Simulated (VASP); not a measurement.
# TcB2 (P6_3/mmc) in VASP: a series of runs

Runs on TcB2. Level: PBEsol+D4. Tasks: relaxation of cell and atoms, single point.

Everything below comes from runs of VASP 6.6.1. Logs are shortened: lines on timing, memory, paths and dates and some standing lists are left out, and cuts for length are marked.

### 1 The cell of the first run

It takes space group P6_3/mmc (No. 194, hexagonal). The conventional cell has a = 2.891 Å, b = 2.891 Å, c = 7.435 Å, α = 90.00°, β = 90.00°, γ = 120.00°. Tc (site symmetry -6m2) has 8 B at 2.22 to 2.25 Å and 6 Tc at 2.89 Å within 2.9 Å. B (site symmetry 3m) has 3 B at 1.81 Å and 4 Tc at 2.22 to 2.25 Å within 2.4 Å.

### 2 Relaxation of cell and atoms, PBEsol+D4, target pressure 8 GPa, at which the enthalpy is minimised

INCAR reads:

```
PREC = Accurate ; ENCUT = 600
EDIFF = 1E-6 ; ISMEAR = -1
SIGMA = 0.1 ; LREAL = False
LASPH = True ; NELM = 80
ALGO = Normal ; ISIF = 3
LWAVE = False ; LCHARG = False
GGA = PS ; IVDW = 13
IBRION = 2 ; NSW = 80
EDIFFG = -0.03 ; PSTRESS = 80.0
```

KPOINTS reads:

```
Automatic mesh
0
Gamma
  10 10 4
```

POSCAR reads:

```
TcB2
1.0
    2.8907181400      0.0000000000      0.0000000000
   -1.4453590700      2.5034353400      0.0000000000
    0.0000000000      0.0000000000      7.4353128900
Tc B
2 4
Direct
    0.3333333333      0.6666666667      0.2500000000
    0.6666666667      0.3333333333      0.7500000000
    0.3333333333      0.6666666667      0.9520462600
    0.6666666667      0.3333333333      0.0479537400
    0.6666666667      0.3333333333      0.4520462600
    0.3333333333      0.6666666667      0.5479537400
```

Potentials or basis: VASP PAW PBE potentials, release 64 (Tc_pv, B).

Command:

```sh
$ cat potpaw_PBE.64/Tc_pv/POTCAR potpaw_PBE.64/B/POTCAR > POTCAR
$ mpirun -np 1 vasp_std > vasp.out
```

OUTCAR:

```text
PREC = Accurate
   ENCUT = 600
   EDIFF = 1E-6
   ISMEAR = -1
   LREAL = False
   LASPH = True
   NELM = 80
   ISIF = 3
   GGA = PS
   IVDW = 13
   IBRION = 2
   NSW = 80
   EDIFFG = -0.03
   PSTRESS = 80.0

 ion  position               nearest neighbor table
   1  0.333  0.667  0.250-   3 2.22   6 2.22   4 2.25   5 2.25   4 2.25   5 2.25   5 2.25   4 2.25

   2  0.667  0.333  0.750-   4 2.22   5 2.22   3 2.25   6 2.25   3 2.25   6 2.25   3 2.25   6 2.25

   3  0.333  0.667  0.952-   4 1.81   4 1.81   4 1.81   1 2.22   2 2.25   2 2.25   2 2.25
   4  0.667  0.333  0.048-   3 1.81   3 1.81   3 1.81   2 2.22   1 2.25   1 2.25   1 2.25
   5  0.667  0.333  0.452-   6 1.81   6 1.81   6 1.81   2 2.22   1 2.25   1 2.25   1 2.25
   6  0.333  0.667  0.548-   5 1.81   5 1.81   5 1.81   1 2.22   2 2.25   2 2.25   2 2.25

  LATTYP: Found a hexagonal cell.
 ALAT       =     2.8907181400
 C/A-ratio  =     2.5721334734

  Lattice vectors:

 A1 = (   2.8907181400,   0.0000000000,   0.0000000000)
 A2 = (  -1.4453590700,   2.5034353400,   0.0000000000)
 A3 = (   0.0000000000,   0.0000000000,   7.4353128900)

Analysis of symmetry for initial positions (statically):
=====================================================================
 Subroutine PRICEL returns:
 Original cell was already a primitive cell.

 Routine SETGRP: Setting up the symmetry group for a
 hexagonal supercell.

 Subroutine GETGRP returns: Found 24 space group operations
 (whereof 12 operations were pure point group operations)
 out of a pool of 24 trial point group operations.

The static configuration has the point symmetry D_3d.
 The point group associated with its full space group is D_6h.

Analysis of symmetry for dynamics (positions and initial velocities):
=====================================================================
 Subroutine PRICEL returns:
 Original cell was already a primitive cell.

 Routine SETGRP: Setting up the symmetry group for a
 hexagonal supercell.

 Subroutine GETGRP returns: Found 24 space group operations
 (whereof 12 operations were pure point group operations)
 out of a pool of 24 trial point group operations.

The dynamic configuration has the point symmetry D_3d.
 The point group associated with its full space group is D_6h.

 Subroutine INISYM returns: Found 24 space group operations
 (whereof 12 operations are pure point group operations),
 and found     1 'primitive' translations

----------------------------------------------------------------------------------------

                                     Primitive cell

  volume of cell :      53.8073

  direct lattice vectors                    reciprocal lattice vectors
     2.890718140  0.000000000  0.000000000     0.345934799  0.199725550  0.000000000
    -1.445359070  2.503435340  0.000000000     0.000000000  0.399451100  0.000000000
     0.000000000  0.000000000  7.435312890     0.000000000  0.000000000  0.134493331

  length of vectors
     2.890718140  2.890718136  7.435312890     0.399451099  0.399451100  0.134493331

  position of ions in fractional coordinates (direct lattice)
     0.333333333  0.666666667  0.250000000
     0.666666667  0.333333333  0.750000000
     0.333333333  0.666666667  0.952046260
     0.666666667  0.333333333  0.047953740
     0.666666667  0.333333333  0.452046260
     0.333333333  0.666666667  0.547953740

  ion indices of the primitive-cell ions
   primitive index   ion index
                 1           1
                 2           2
                 3           3
                 4           4
                 5           5
                 6           6

----------------------------------------------------------------------------------------

 KPOINTS: Automatic mesh

Automatic generation of k-mesh.
 Grid dimensions read from file:
 generate k-points for:   10   10    4

 Generating k-lattice:

  Cartesian coordinates                     Fractional coordinates (reciprocal lattice)
     0.034593480  0.019972555  0.000000000     0.100000000  0.000000000  0.000000000
     0.000000000  0.039945110  0.000000000     0.000000000  0.100000000  0.000000000
     0.000000000  0.000000000  0.033623333     0.000000000  0.000000000  0.250000000

  Length of vectors
     0.039945110  0.039945110  0.033623333

  Shift w.r.t. Gamma in fractional coordinates (k-lattice)
     0.000000000  0.000000000  0.000000000

 Subroutine IBZKPT returns following result:
 ===========================================

 Found     42 irreducible k-points:

 Following reciprocal coordinates:
            Coordinates               Weight
  0.000000  0.000000  0.000000      1.000000
  0.100000 -0.000000  0.000000      6.000000
  0.200000 -0.000000  0.000000      6.000000
  0.300000 -0.000000  0.000000      6.000000
  0.400000 -0.000000  0.000000      6.000000
  0.500000 -0.000000  0.000000      3.000000
[... 16 lines left out ...]
  0.300000  0.100000  0.250000     24.000000
  0.400000  0.100000  0.250000     24.000000
 [... further k-points ...]
   k-points           NKPTS =     42   k-points in BZ     NKDIM =     42   number of bands    NBANDS=     23
   number of dos      NEDOS =    301   number of ions     NIONS =      6
   total plane-waves  NPLWV =  34560
   dimension x,y,z NGX =    24 NGY =   24 NGZ =   60
   dimension x,y,z NGXF=    48 NGYF=   48 NGZF=  120
   ions per type =               2   4
   NGX,Y,Z   is equivalent  to a cutoff of  13.80, 13.80, 13.42 a.u.
   NGXF,Y,Z  is equivalent  to a cutoff of  27.60, 27.60, 26.83 a.u.
 SYSTEM =  unknown system
   PREC   = accura    normal or accurate (medium, high low for compatibility)
   ISTART =      0    job   : 0-new  1-cont  2-samecut
   ICHARG =      2    charge: 1-file 2-atom 10-const
   ISPIN  =      1    spin polarized calculation?
   LNONCOLLINEAR =      F non collinear calculations
   LSORBIT =      F    spin-orbit coupling
   LASPH  =      T    aspherical Exc in radial PAW
   ENCUT  =  600.0 eV  44.10 Ry    6.64 a.u.   5.77  5.77 14.85*2*pi/ulx,y,z
   NELM   =     80;   NELMIN=  2; NELMDL= -5     # of ELM steps
   EDIFF  = 0.1E-05   stopping-criterion for ELM
   LREAL  =      F    real-space projection
   EDIFFG = -.3E-01   stopping-criterion for IOM
   NSW    =     80    number of steps for IOM
   IBRION =      2    ionic relax: 0-MD 1-quasi-New 2-CG
   NFREE  =      1    steps in history (QN), initial steepest desc. (CG)
   ISIF   =      3    stress and relaxation
   ISYM   =      2    0-nonsym 1-usesym 2-fastsym
   POTIM  = 0.5000    time-step for ionic-motion
   TEBEG  =    0.0;   TEEND  =   0.0 temperature during run
   PSTRESS=   80.0 pullay stress
   NELECT =      38.0000    total number of electrons
   NUPDOWN=      -1.0000    fix difference up-down
   EMIN   =  10.00;   EMAX   =-10.00  energy-range for DOS
   EFERMI =   0.00;   METHOD = LEGACY
   ISMEAR =    -1;   SIGMA  =   0.10  broadening in eV -4-tet -1-fermi 0-gaus
   EFERMI_NEDOS =   21; number of points for ismear=-14 and -15
   IALGO  =     38    algorithm
   IMIX   =      4    mixing-type and parameters
     AMIX     =   0.40;   BMIX     =  1.00
     AMIX_MAG =   1.60;   BMIX_MAG =  1.00
  volume/ion in A,a.u.               =       8.97        60.52
  Fermi-wavevector in a.u.,A,eV,Ry     =   1.457882  2.754997 28.918076  2.125419
  Thomas-Fermi vector in A             =   2.574631
   LORBIT       =      0    0 simple, 1 ext, 2 COOP (PROOUT), +10 PAW based schemes
   GGA     = PS    functional components
   LHFCALC =     F    Hartree Fock is set to
   AEXX    =    0.0000 exact exchange contribution
   IVDW    =    13    specifies the selected vdW correction
   LEPSILON=     F    determine dielectric tensor
   LRPA    =     F    only Hartree local field effects (RPA)
 conjugate gradient relaxation of ions
 non-spin polarized calculation
  energy-cutoff  :      600.00
  volume of cell :       53.81
 maximum number of plane-waves:      1808
 NGX is ok and might be reduce to    24
   NGX = 11   NGY = 11   NGZ = 29

--------------------------------------- Ionic step        1  -------------------------------------------

 number of electron      38.0000000 magnetization

 Free energy of the ion-electron system (eV)
  ---------------------------------------------------
  ext. energy  EPLUGINS =         0.00000000
  ---------------------------------------------------
  free energy    TOTEN  =       -53.61506639 eV

  energy without entropy =      -53.56361758  energy(sigma->0) =      -53.58934198

------------------------ aborting loop because EDIFF is reached ----------------------------------------

  DFT-D4 for vdW energy calculation

  Edisp (eV):   -1.43672

  FORCE on cell =-STRESS in cart. coord.  units (eV):
  Direction    XX          YY          ZZ          XY          YZ          ZX
  --------------------------------------------------------------------------------------
  -------------------------------------------------------------------------------------
  Total      -2.76036    -2.76036    -2.93216    -0.00000    -0.00000     0.00000
  in kB     -82.19291   -82.19291   -87.30849    -0.00000    -0.00000     0.00000
  external pressure =     -163.90 kB  Pullay stress =       80.00 kB
[... 211 lines left out ...]
  enthalpy is  TOTEN    =       -52.5024467593 eV   P V=        2.5523881947

--------------------------------------- Ionic step        6  -------------------------------------------

 number of electron      38.0000000 magnetization

 Free energy of the ion-electron system (eV)
  ---------------------------------------------------
  ext. energy  EPLUGINS =         0.00000000
  ---------------------------------------------------
  free energy    TOTEN  =       -53.55295662 eV

  energy without entropy =      -53.50491061  energy(sigma->0) =      -53.52893361

 E-fermi :  10.8434     XC(G=0): -13.5261

 val. band max:       10.7895352459   @ k =   0.3000   0.1000   0.2500
 cond. band min:      10.8621246316   @ k =   0.0000   0.0000   0.0000
 fundamental gap:      0.0725893857
 Fermi energy:        10.8433901096

 k-point     1 :       0.0000    0.0000    0.0000
  band No.  band energies     occupation
      1     -28.3216      2.00000
      2     -28.2822      2.00000
      3     -27.7107      2.00000
      4     -27.7107      2.00000
      5     -27.7082      2.00000
      6     -27.7082      2.00000
[... 613 lines left out ...]
     22      13.9260      0.00000
     23      14.6369      0.00000

 [... further k-points ...]

------------------------ aborting loop because EDIFF is reached ----------------------------------------

  DFT-D4 for vdW energy calculation

  Edisp (eV):   -1.50848

  FORCE on cell =-STRESS in cart. coord.  units (eV):
  Direction    XX          YY          ZZ          XY          YZ          ZX
  --------------------------------------------------------------------------------------
  -------------------------------------------------------------------------------------
  Total       2.57559     2.57559     2.53295     0.00000     0.00000     0.00000
  in kB      80.61663    80.61663    79.28203     0.00000     0.00000     0.00000
  external pressure =        0.17 kB  Pullay stress =       80.00 kB
[... 21 lines left out ...]
  FREE ENERGIE OF THE ION-ELECTRON SYSTEM (eV)
  ---------------------------------------------------
  free  energy   TOTEN  =       -55.0614365921 eV

  energy  without entropy=      -55.0133905850  energy(sigma->0) =      -55.03741359

  enthalpy is  TOTEN    =       -52.5055511082 eV   P V=        2.5558854838

 reached required accuracy - stopping structural energy minimisation
```

Run time: 5.7 min. Hardware: 1 thread of Intel Xeon Platinum 8259CL at 2.50GHz (Skylake/Cascade Lake), shared host; peak memory 0.22 GiB.

What came out:

| Item | Value |
| --- | --- |
| Free energy | -55.0614 eV |
| Relaxed volume | 8.53 Å³/atom |
| Relaxed cell | a = 2.837 Å, b = 2.837 Å, c = 7.343 Å, α = 90.00°, β = 90.00°, γ = 120.00° |
| Space group after relaxing (to 0.05 Å) | P6_3/mmc (No. 194) |
| Energy change on relaxing (the enthalpy is what falls) | -1.6 meV/atom |
| Ionic steps | 6 |
| Pressure after relaxing | 8.0 GPa |
| Largest force after relaxing | 0.017 eV/Å |
| Band gap on the k mesh | zero (band 19 reaches 12.61 eV, above the bottom of band 20 at 9.79 eV) |
| Dispersion energy per atom | -0.251 eV |

Forces on the atoms (eV/Å):
```
Tc   0.000  0.000  0.000
Tc   0.000  0.000  0.000
B    0.000  0.000 -0.017
B    0.000  0.000  0.017
B    0.000  0.000 -0.017
B    0.000  0.000  0.017
```

Stress tensor (GPa, compression positive):
```
8.06 0.00 0.00
0.00 8.06 0.00
0.00 0.00 7.93
```

The path:
```csv
step,energy change (eV),largest force (eV/Å),pressure (GPa),volume (Å³)
1,0.0000,0.1032,-8.39,53.81
2,0.6905,0.0767,46.89,46.97
3,-0.0122,0.1105,7.51,51.33
4,-0.0092,0.1107,7.96,51.27
5,-0.0031,0.0564,8.09,51.12
6,-0.0097,0.0168,8.02,51.19
```

Final structure:
```xyz
6
Lattice="2.8371 0.0000 0.0000 -1.4185 2.4570 0.0000 0.0000 0.0000 7.3433" Properties=species:S:1:pos:R:3 pbc="T T T"
Tc    0.0000    1.6380    1.8358
Tc    1.4185    0.8190    5.5075
B     0.0000    1.6380    6.9869
B     1.4185    0.8190    0.3564
B     1.4185    0.8190    3.3153
B     0.0000    1.6380    4.0280
```

Levels at points of the mesh, in eV from the Fermi level:
| k point | band 15 | band 16 | band 17 | band 18 | band 19 | band 20 | band 21 | band 22 | band 23 |
| --- | --- | --- | --- | --- | --- | --- | --- | --- | --- |
| (0.00, 0.00, 0.00) | -2.17 | -2.17 | -1.93 | -1.93 | 0.02 | 0.02 | 2.78 | 2.78 | 5.01 |
| (0.50, 0.00, 0.00) | -2.52 | -2.36 | -1.41 | -1.12 | -1.03 | 2.15 | 2.32 | 3.50 | 3.78 |
| (0.00, 0.00, 0.50) | -2.45 | -2.45 | -0.95 | -0.95 | -0.95 | -0.95 | 3.92 | 3.92 | 3.92 |
| (0.50, 0.00, 0.50) | -3.45 | -3.45 | -0.73 | -0.73 | 1.76 | 1.76 | 2.64 | 2.64 | 3.36 |

Caveat: the cell is relaxed towards a set pressure, so the enthalpy falls and the energy may rise; the PAW data sets were made with another functional, which shifts forces and pressure a little; pairwise dispersion overbinds metals, which lowers pressure and volume.

### 3 Single point, PBEsol+D4

This run uses another cell than the first one, of 8.58 Å³/atom, 0.957 times its volume.

INCAR reads:

```
PREC = Accurate ; ENCUT = 520
EDIFF = 1E-6 ; ISMEAR = -1
SIGMA = 0.1 ; LREAL = False
LASPH = True ; NELM = 60
ALGO = Normal ; ISIF = 2
LWAVE = False ; LCHARG = False
GGA = PS ; IVDW = 13
NBANDS = 28
```

KPOINTS is that of step 2.

POSCAR reads:

```
TcB2
1.0
    2.8436498042      0.0000000000      0.0000000000
   -1.4218249021      2.4626729699      0.0000000000
    0.0000000000      0.0000000000      7.3543768784
Tc B
2 4
Direct
    0.3333333333      0.6666666667      0.2500000000
    0.6666666667      0.3333333333      0.7500000000
    0.3333333333      0.6666666667      0.9514197296
    0.6666666667      0.3333333333      0.0485802704
    0.6666666667      0.3333333333      0.4514197296
    0.3333333333      0.6666666667      0.5485802704
```

Potentials or basis: VASP PAW PBE potentials, release 64 (Tc_pv, B).

Command:

```sh
$ cat potpaw_PBE.64/Tc_pv/POTCAR potpaw_PBE.64/B/POTCAR > POTCAR
$ mpirun -np 1 vasp_std > vasp.out
```

Wall time 47 s (1 thread of Intel Xeon Platinum 8488C (Sapphire Rapids), shared host); peak memory 0.2 GiB.

It converged, with:

* Free energy: -55.0691 eV
* Pressure: 5.8 GPa
* Largest force: 0.008 eV/Å
* Band gap on the k mesh: zero (band 19 reaches 12.50 eV, above the bottom of band 20 at 9.70 eV)
* Dispersion energy per atom: -0.250 eV

Forces on the atoms (eV/Å):
```
Tc   0.000  0.000  0.000
Tc   0.000  0.000  0.000
B    0.000  0.000 -0.008
B    0.000  0.000  0.008
B    0.000  0.000 -0.008
B    0.000  0.000  0.008
```

Stress tensor (GPa, compression positive):
```
5.82 0.00 0.00
0.00 5.82 0.00
0.00 0.00 5.63
```

Levels at points of the mesh, in eV from the Fermi level:
```
           k point  band 17  band 18  band 19  band 20  band 21  band 22
(0.00, 0.00, 0.00)    -1.92    -1.92     0.01     0.01     2.77     2.77
(0.50, 0.00, 0.00)    -1.40    -1.13    -1.02     2.13     2.29     3.47
(0.00, 0.00, 0.50)    -0.94    -0.94    -0.94    -0.94     3.90     3.90
(0.50, 0.00, 0.50)    -0.73    -0.73     1.75     1.75     2.62     2.62
```

Caveat: the PAW data sets were made with another functional, which shifts forces and pressure a little; pairwise dispersion overbinds metals, which lowers pressure and volume.

(Part 1 of 2 ends here.)
